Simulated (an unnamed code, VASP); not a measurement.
## Sr: VASP beside the unnamed code

```xyz
1
Lattice="10.8204 0.0000 0.0000 -5.4102 9.3707 0.0000 0.0000 0.0000 4.3538" Properties=species:S:1:pos:R:3 pbc="T T T"
Sr    0.0000    0.0000    0.0000
```

Alike in both runs: task single point; functional LDA; k mesh 6 × 6 × 8; occupations gaussian, width 0.05 eV; no spin polarisation.

```csv
,VASP,unnamed code
version,VASP 6.6.1,unnamed code
potentials or method,"VASP PAW LDA potentials, release 64 (Sr_sv), cutoff 520 eV","scalar-relativistic, plane waves, PAW"
valence electrons in the cell,10,10
```

The unnamed code gave:

| Property | Result |
| --- | --- |
| gap on the k mesh at the Fermi level (eV) | 0.40 |
| least direct gap on the mesh (eV) | 0.42 |
| pressure (GPa) | 0.0 |
| traceless stress, the component that is largest in VASP (GPa) | 0.05 |

Problem. Estimate VASP's values.

Solution. gap on the k mesh at the Fermi level (eV): 0.41; least direct gap on the mesh (eV): 0.42; pressure (GPa): 0.0; traceless stress, the component that is largest in VASP (GPa): 0.05.

LDA's correlation is that of Perdew and Zunger in VASP and of Perdew and Wang (1992) in the unnamed code.

Time and hardware:

|  | VASP | unnamed code |
| --- | --- | --- |
| wall time | not given | 18 s |
| run on | 1 core | 1 thread |
| processor | Intel Xeon Platinum 8259CL (Skylake/Cascade Lake) | not recorded |
| launch command | `mpirun -np 1 vasp_std > vasp.out` | `dft run input.yaml --threads 1 --pin off --max-ram 1331MiB --backend cpu --events-out ev --progress --plain --runs-dir out` |

Each time is that of a single run on a shared host, so it is rough. A time includes anything else that the run computed. The unnamed code was a development build. These times show the scale of the cost.
